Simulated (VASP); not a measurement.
Energy against volume of BP (zinc blende). Calculation: PBE GGA, VASP's PBE PAW potentials (set 64) (plane waves; VASP 6.6.1).

| V (Å³/atom) | E (eV/atom) |
|---|---|
| 11.041 | -6.44153 |
| 11.393 | -6.45967 |
| 11.746 | -6.46545 |
| 12.098 | -6.46052 |
| 12.451 | -6.44632 |

Task: Fit a third-order Birch-Murnaghan equation of state.

Result: 
```yaml
volume_per_atom: 11.75 Å³/atom
bulk_modulus: 162 GPa
pressure_derivative_of_the_bulk_modulus: 3.80
lattice_constant_a: 4.547 Å
```

Measured: bulk modulus 176 GPa at 0 K (computed value off by about -8 %), as given by Tamar Goldzak et al., The Journal of Chemical Physics (2022), arXiv:2208.04865 [0 K, zero-point effect removed]; a 4.525 Å at 0 K (computed value off by +0.5 %), as given by Daniel Mejia-Rodriguez et al., Physical Review B (2018), arXiv:1807.09216 [static lattice: zero-point anharmonic expansion removed].

The compound is BP in the zinc blende structure. It was relaxed first.
